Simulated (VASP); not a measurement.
A run of VASP 6.6.1 is set up as follows.

The input INCAR:

```
SYSTEM = La4Mg7Au4
PREC     = Accurate       ! precision mode
ENCUT    = 520            ! plane-wave cutoff, eV
EDIFF    = 1E-6           ! SCF threshold, eV
ISMEAR   = 1              ! smearing method
SIGMA    = 0.15           ! smearing width, eV
LREAL    = Auto         
LASPH    = .True.         ! aspherical terms in the spheres
NELM     = 100            ! most SCF steps
ALGO     = Fast           ! electronic algorithm
ISIF     = 2              ! what is computed and relaxed
LWAVE    = .False.        ! write WAVECAR
LCHARG   = .False.        ! write CHGCAR
GGA      = PE             ! functional
NBANDS   = 64             ! bands
```

KPOINTS

```
Automatic mesh
0
Gamma
  2 3 2
  0 0 0
```

File POSCAR:

```
La4Mg7Au4
1.0
    9.0220180000     -0.0000004300      0.0000000000
    2.2555042500     -5.2977201100      0.0000000000
    0.0000000000      0.0000000000     -8.0809540000
Au La Mg
4 4 7
Direct
    0.3902569893      0.4546430884      0.7545058418
    0.1096649685      0.5621597387      0.2496734915
    0.8799879639      0.4653765338      0.7513890068
    0.6164139455      0.5394138753      0.2492272571
    0.0354635965      0.8785041278      0.7401112542
    0.4619284363      0.1105324157      0.2498068916
    0.5245105374      0.8826281263      0.7450852956
    0.9809737655      0.1362653298      0.2604901599
    0.1728886105      0.3033134806      0.9361439256
    0.3233091704      0.6997826960      0.0562348208
    0.3283869531      0.6693988707      0.4447138296
    0.6806535263      0.2907436926      0.9474948131
    0.8244239811      0.7116936281      0.4442617790
    0.8235771976      0.7142849315      0.0563989103
    0.6777416875      0.2937100632      0.5562627878
```

Potentials or basis: VASP PAW PBE potentials, release 64 (Au, La, Mg).

Command:

```bash
$ cat potpaw_PBE.64/Au/POTCAR potpaw_PBE.64/La/POTCAR potpaw_PBE.64/Mg/POTCAR > POTCAR
$ mpirun -np 1 vasp_std > vasp.out
```

Task: What does it give for the largest force?

Result: 0.015 eV/Å.

Task: Estimate the band gap on the k mesh.

Result: None (metal or under the smearing width).

Stress tensor (GPa, compression positive):
```
 0.40  0.29 -0.03
 0.29  0.95 -0.04
-0.03 -0.04  0.27
```

Caveat: the k mesh is coarse (spacing up to 0.40 Å⁻¹), so the values aren't converged. The run has no spin-orbit coupling, so splittings on Au, La are missing.

Timing: the PBE single point behind this (15 atoms in its input) took 15 min on one MPI rank of Intel Xeon 6975P-C (Granite Rapids). The host was shared with other jobs.
